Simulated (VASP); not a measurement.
**LuNiC2: relaxation of cell and atoms with PBEsol**

LuNiC2:

```
Lu Ni C
1.0
     3.44770    0.00000    0.00000
     0.00000    2.22836    2.95700
     0.00000   -2.22836    2.95700
Lu Ni C
1 1 2
Direct
  0.00000 0.99823 0.99823
  0.50000 0.38891 0.38891
  0.50000 0.85307 0.54479
  0.50000 0.54479 0.85307
```

The cell is a database's computed one.

| Item | Value |
| --- | --- |
| Program | VASP 6.6.1 |
| Task | relaxation of cell and atoms |
| Functional | PBEsol |
| Potentials or basis | VASP PAW PBE potentials, release 64 (Lu, Ni, C) |
| Cutoff | 600 eV |
| k mesh | 12 × 10 × 10 |
| Occupations | methfessel-paxton, width 0.1 eV |
| Spin | no spin polarisation |
| Further INCAR settings | ALGO = Normal; EDIFF = 1e-06; IBRION = 2; EDIFFG = -0.01; NSW = 90; ISIF = 3 |

The relaxed volume is 11.21 Å³/atom. The relaxed cell is a = 3.417 Å, b = 3.692 Å, c = 3.692 Å, α = 74.31°, β = 90.00°, γ = 90.00°, the space group after relaxing (to 0.05 Å) is Amm2 (No. 38) and the energy gained by relaxing is 1.3 meV/atom. The ionic steps are 14, the pressure after relaxing is -0.1 GPa and the largest force after relaxing is 0.005 eV/Å. The band gap on the k mesh is none (metal or under the smearing width).

Forces on the atoms (eV/Å):
```
Lu   0.000  0.000  0.005
Ni   0.000  0.000 -0.005
C    0.000  0.005  0.000
C    0.000 -0.005  0.000
```

The path:
| step | energy change (eV) | largest force (eV/Å) | pressure (GPa) | volume (Å³) |
| --- | --- | --- | --- | --- |
| 1 | 0.0000 | 0.2139 | -1.77 | 45.44 |
| 2 | -0.0002 | 0.5428 | 0.56 | 44.62 |
| 3 | -0.0040 | 0.1758 | -0.63 | 45.02 |
| 4 | -0.0027 | 0.3055 | 1.71 | 44.55 |
| 5 | -0.0048 | 0.0088 | 0.40 | 44.84 |
| 6 | -0.0048 | 0.0164 | 0.19 | 44.86 |
| 7 | -0.0048 | 0.0092 | 0.10 | 44.85 |
| 8 | -0.0048 | 0.0086 | 0.14 | 44.85 |
| 9 | -0.0053 | 0.0207 | -0.02 | 44.84 |
| 10 | -0.0053 | 0.0239 | -0.06 | 44.84 |
| 11 | -0.0053 | 0.0342 | 0.00 | 44.82 |
| 12 | -0.0053 | 0.0157 | 0.11 | 44.83 |
| 13 | -0.0053 | 0.0152 | 0.00 | 44.85 |
| 14 | -0.0053 | 0.0047 | -0.05 | 44.84 |

Final structure:
```
Lu Ni C
1.0
     3.41674    0.00000    0.00000
     0.00000    2.22979    2.94256
     0.00000   -2.22979    2.94256
Lu Ni C
1 1 2
Cartesian
  0.0000 0.0000 5.8765
  1.7084 0.0000 2.2861
  1.7084 0.6895 4.1137
  1.7084 -0.6895 4.1137
```

Levels at points of the mesh, in eV from the Fermi level:
| k point | band 19 | band 20 | band 21 | band 22 | band 23 | band 24 |
| --- | --- | --- | --- | --- | --- | --- |
| (0.00, 0.00, 0.00) | -2.44 | -2.33 | -1.44 | 0.29 | 0.45 | 2.14 |
| (0.50, 0.00, 0.00) | -2.91 | -1.86 | -0.87 | -0.71 | 0.02 | 2.14 |
| (0.00, 0.50, 0.00) | -2.75 | -2.10 | -1.79 | 0.13 | 1.53 | 2.52 |
| (0.50, 0.50, 0.00) | -2.95 | -1.91 | -1.57 | -1.18 | 2.55 | 2.88 |
| (0.00, 0.50, 0.50) | -3.42 | -2.44 | -1.18 | 1.51 | 2.02 | 2.67 |
| (0.50, 0.50, 0.50) | -2.43 | -1.75 | -1.74 | -0.89 | 1.66 | 4.32 |

It took 12 min on 2 MPI ranks on Intel(R) Xeon(R) Platinum 8488C (Sapphire Rapids), with other jobs on the host, peak memory 0.46 GiB a rank.

Caveat: the PAW data sets were made with another functional, which shifts forces and pressure a little. Spin polarisation is off, so any magnetic state and its effect on volume and gap are missing.
